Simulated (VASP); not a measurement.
# RbSr3 (Fm-3m) in VASP: notebook, part 2 of 2

VASP 6.6.1. Earlier steps stand in the parts before.

## 4. Single point, LDA

Input file INCAR:

```
SYSTEM = RbSr3
PREC = Accurate
ENCUT = 520
EDIFF = 1E-6
ISMEAR = 1
SIGMA = 0.1
LREAL = .FALSE.
LASPH = .TRUE.
NELM = 100
ALGO = Normal
ISIF = 2
LWAVE = .FALSE.
LCHARG = .FALSE.
NBANDS = 28
```

Input file KPOINTS:

```
Automatic mesh
0
G
  3 3 3
  0 0 0
```

Input file POSCAR:

```
RbSr3
1.0
    0.0000000000      4.9675070000      4.9675070000
    4.9675070000      0.0000000000      4.9675070000
    4.9675070000      4.9675070000      0.0000000000
Rb Sr
1 3
Direct
    0.0000000000      0.0000000000      0.0000000000
    0.2500000000      0.2500000000      0.2500000000
    0.7500000000      0.7500000000      0.7500000000
    0.5000000000      0.5000000000      0.5000000000
```

Potentials or basis: VASP PAW LDA potentials, release 64 (Rb_sv, Sr_sv).

Run with:

```
cat potpaw_LDA.64/Rb_sv/POTCAR potpaw_LDA.64/Sr_sv/POTCAR > POTCAR
mpirun -np 1 vasp_std > vasp.out
```

OUTCAR:

```text
SYSTEM = RbSr3
   PREC = Accurate
   ENCUT = 520
   EDIFF = 1E-6
   ISMEAR = 1
   LREAL = .FALSE.
   LASPH = .TRUE.
   NELM = 100
   ISIF = 2

 ion  position               nearest neighbor table
   1  0.000  0.000  0.000-   3 4.30   3 4.30   3 4.30   2 4.30   3 4.30   2 4.30   2 4.30   2 4.30
                             4 4.97   4 4.97   4 4.97   4 4.97   4 4.97   4 4.97
   2  0.250  0.250  0.250-   1 4.30   1 4.30   1 4.30   1 4.30   4 4.30   4 4.30   4 4.30   4 4.30
                             3 4.97   3 4.97   3 4.97   3 4.97   3 4.97   3 4.97
   3  0.750  0.750  0.750-   4 4.30   4 4.30   4 4.30   1 4.30   4 4.30   1 4.30   1 4.30   1 4.30
                             2 4.97   2 4.97   2 4.97   2 4.97   2 4.97   2 4.97
   4  0.500  0.500  0.500-   2 4.30   2 4.30   2 4.30   2 4.30   3 4.30   3 4.30   3 4.30   3 4.30
                             1 4.97   1 4.97   1 4.97   1 4.97   1 4.97   1 4.97

  LATTYP: Found a face centered cubic cell.
 ALAT       =     9.9350140000

  Lattice vectors:

 A1 = (   0.0000000000,   4.9675070000,   4.9675070000)
 A2 = (   4.9675070000,   0.0000000000,   4.9675070000)
 A3 = (   4.9675070000,   4.9675070000,   0.0000000000)

Analysis of symmetry for initial positions (statically):
=====================================================================
 Subroutine PRICEL returns:
 Original cell was already a primitive cell.

 Routine SETGRP: Setting up the symmetry group for a
 face centered cubic supercell.

 Subroutine GETGRP returns: Found 48 space group operations
 (whereof 48 operations were pure point group operations)
 out of a pool of 48 trial point group operations.

The static configuration has the point symmetry O_h .

Analysis of symmetry for dynamics (positions and initial velocities):
=====================================================================
 Subroutine PRICEL returns:
 Original cell was already a primitive cell.

 Routine SETGRP: Setting up the symmetry group for a
 face centered cubic supercell.

 Subroutine GETGRP returns: Found 48 space group operations
 (whereof 48 operations were pure point group operations)
 out of a pool of 48 trial point group operations.

The dynamic configuration has the point symmetry O_h .

 Subroutine INISYM returns: Found 48 space group operations
 (whereof 48 operations are pure point group operations),
 and found     1 'primitive' translations

----------------------------------------------------------------------------------------

                                     Primitive cell

  volume of cell :     245.1577

  direct lattice vectors                    reciprocal lattice vectors
     0.000000000  4.967507000  4.967507000    -0.100654111  0.100654111  0.100654111
     4.967507000  0.000000000  4.967507000     0.100654111 -0.100654111  0.100654111
     4.967507000  4.967507000  0.000000000     0.100654111  0.100654111 -0.100654111

  length of vectors
     7.025115771  7.025115771  7.025115771     0.174338034  0.174338034  0.174338034

  position of ions in fractional coordinates (direct lattice)
     0.000000000  0.000000000  0.000000000
     0.250000000  0.250000000  0.250000000
     0.750000000  0.750000000  0.750000000
     0.500000000  0.500000000  0.500000000

  ion indices of the primitive-cell ions
   primitive index   ion index
                 1           1
                 2           2
                 3           3
                 4           4

[... 25 lines left out ...]

 Following reciprocal coordinates:
            Coordinates               Weight
  0.000000  0.000000  0.000000      1.000000
  0.333333  0.000000  0.000000      8.000000
  0.333333  0.333333  0.000000      6.000000
 -0.333333  0.333333  0.000000     12.000000
   k-points           NKPTS =      4   k-points in BZ     NKDIM =      4   number of bands    NBANDS=     28
   number of dos      NEDOS =    301   number of ions     NIONS =      4
   total plane-waves  NPLWV = 157464
   dimension x,y,z NGX =    54 NGY =   54 NGZ =   54
   dimension x,y,z NGXF=   108 NGYF=  108 NGZF=  108
   ions per type =               1   3
   NGX,Y,Z   is equivalent  to a cutoff of  12.78, 12.78, 12.78 a.u.
   NGXF,Y,Z  is equivalent  to a cutoff of  25.56, 25.56, 25.56 a.u.
 SYSTEM =  RbSr3
   PREC   = accura    normal or accurate (medium, high low for compatibility)
   ISTART =      0    job   : 0-new  1-cont  2-samecut
   ICHARG =      2    charge: 1-file 2-atom 10-const
   ISPIN  =      1    spin polarized calculation?
   LNONCOLLINEAR =      F non collinear calculations
   LSORBIT =      F    spin-orbit coupling
   LASPH  =      T    aspherical Exc in radial PAW
   ENCUT  =  520.0 eV  38.22 Ry    6.18 a.u.  13.06 13.06 13.06*2*pi/ulx,y,z
   NELM   =    100;   NELMIN=  2; NELMDL= -5     # of ELM steps
   EDIFF  = 0.1E-05   stopping-criterion for ELM
   LREAL  =      F    real-space projection
   EDIFFG = 0.1E-04   stopping-criterion for IOM
   NSW    =      0    number of steps for IOM
   IBRION =     -1    ionic relax: 0-MD 1-quasi-New 2-CG
   NFREE  =      0    steps in history (QN), initial steepest desc. (CG)
   ISIF   =      2    stress and relaxation
   ISYM   =      2    0-nonsym 1-usesym 2-fastsym
   POTIM  = 0.5000    time-step for ionic-motion
   TEBEG  =    0.0;   TEEND  =   0.0 temperature during run
   PSTRESS=    0.0 pullay stress
   NELECT =      39.0000    total number of electrons
   NUPDOWN=      -1.0000    fix difference up-down
   EMIN   =  10.00;   EMAX   =-10.00  energy-range for DOS
   EFERMI =   0.00;   METHOD = LEGACY
   ISMEAR =     1;   SIGMA  =   0.10  broadening in eV -4-tet -1-fermi 0-gaus
   EFERMI_NEDOS =   21; number of points for ismear=-14 and -15
   IALGO  =     38    algorithm
   IMIX   =      4    mixing-type and parameters
     AMIX     =   0.40;   BMIX     =  1.00
     AMIX_MAG =   1.60;   BMIX_MAG =  1.00
  volume/ion in A,a.u.               =      61.29       413.60
  Fermi-wavevector in a.u.,A,eV,Ry     =   0.887050  1.676281 10.705838  0.786857
  Thomas-Fermi vector in A             =   2.008297
   LORBIT       =      0    0 simple, 1 ext, 2 COOP (PROOUT), +10 PAW based schemes
   GGA     = CA    functional components
   LHFCALC =     F    Hartree Fock is set to
   AEXX    =    0.0000 exact exchange contribution
   IVDW    =     0    specifies the selected vdW correction
   LEPSILON=     F    determine dielectric tensor
   LRPA    =     F    only Hartree local field effects (RPA)
 non-spin polarized calculation
 Methfessel and Paxton  Order N= 1 SIGMA  =   0.10
  energy-cutoff  :      520.00
  volume of cell :      245.16
 maximum number of plane-waves:      6615
 NGX is ok and might be reduce to    54
   NGX = 27   NGY = 27   NGZ = 27

 number of electron      39.0000000 magnetization

 Free energy of the ion-electron system (eV)
  ---------------------------------------------------
  ext. energy  EPLUGINS =         0.00000000
  ---------------------------------------------------
  free energy    TOTEN  =        -6.07842553 eV

  energy without entropy =       -6.07667953  energy(sigma->0) =       -6.07784353

 E-fermi :   1.1925     XC(G=0):  -7.1173

 val. band max:        1.0908196735   @ k =   0.0000   0.0000   0.0000
 cond. band min:       1.2323955801   @ k =   0.3333   0.0000   0.0000
 fundamental gap:      0.1415759066
 Fermi energy:         1.1924874323

 k-point     1 :       0.0000    0.0000    0.0000
  band No.  band energies     occupation
      1     -35.8808      2.00000
      2     -35.8790      2.00000
      3     -35.7567      2.00000
      4     -26.9550      2.00000
      5     -17.9499      2.00000
      6     -17.9499      2.00000
[... 113 lines left out ...]
     27       2.5333     -0.00000
     28       2.9643     -0.00000

------------------------ aborting loop because EDIFF is reached ----------------------------------------

  FORCE on cell =-STRESS in cart. coord.  units (eV):
  Direction    XX          YY          ZZ          XY          YZ          ZX
  --------------------------------------------------------------------------------------
  -------------------------------------------------------------------------------------
  Total       -2.2270191     -2.2270191     -2.2270191     -0.0000000      0.0000000      0.0000000
  in kB      -14.5542246    -14.5542246    -14.5542246     -0.0000000      0.0000000      0.0000000
  external PRESSURE =     -14.5542246 kB  Pullay stress =       0.0000000 kB

 VOLUME and BASIS-vectors are now :
 -----------------------------------------------------------------------------
  energy-cutoff  :      520.00
  volume of cell :      245.16
      direct lattice vectors                 reciprocal lattice vectors
     0.000000000  4.967507000  4.967507000    -0.100654111  0.100654111  0.100654111
     4.967507000  0.000000000  4.967507000     0.100654111 -0.100654111  0.100654111
     4.967507000  4.967507000  0.000000000     0.100654111  0.100654111 -0.100654111

 POSITION                                       TOTAL-FORCE (eV/Angst)
 -----------------------------------------------------------------------------------
      0.00000      0.00000      0.00000        -0.000000     -0.000000     -0.000000
      2.48375      2.48375      2.48375         0.000000      0.000000      0.000000
      7.45126      7.45126      7.45126        -0.000000     -0.000000     -0.000000
      4.96751      4.96751      4.96751        -0.000000     -0.000000     -0.000000
 -----------------------------------------------------------------------------------
    total drift:                                0.000000      0.000000     -0.000000

  FREE ENERGIE OF THE ION-ELECTRON SYSTEM (eV)
  ---------------------------------------------------
  free  energy   TOTEN  =        -6.0784255298 eV

  energy  without entropy=       -6.0766795321  energy(sigma->0) =       -6.07784353
```

Wall time 22 s (1 thread of Intel Xeon 6975P-C (Granite Rapids), shared host); peak memory 0.29 GiB.

What came out:

| Property | Result |
| --- | --- |
| Free energy | -6.0784 eV |
| Pressure | -1.5 GPa |
| Band gap on the k mesh | none (metal or under the smearing width) |

Caveat: the k mesh is coarse (spacing up to 0.37 Å⁻¹), so the values aren't converged.

## 5. Summary

| level | potentials or basis | gap on the mesh (eV) | pressure (GPa) |
| --- | --- | --- | --- |
| BLYP | VASP PAW PBE potentials, release 64 (Rb_sv, Sr_sv) | none | -0.1 |
| PBEsol | VASP PAW PBE potentials, release 64 (Rb_sv, Sr_sv) | none | -0.9 |
| LDA | VASP PAW LDA potentials, release 64 (Rb_sv, Sr_sv) | none | -1.5 |

Alike in all rows: task single point; no spin polarisation; cell as given; k mesh 3 × 3 × 3; cutoff (eV) 520; smearing methfessel-paxton 0.1 eV; the mesh is coarse, so values aren't converged.

Caveats: all runs use coarse meshes; the PAW data sets were made with another functional, which shifts forces and pressure a little (some runs).

Total energies depend on the potentials used, so only differences within one code and one set of settings carry meaning.
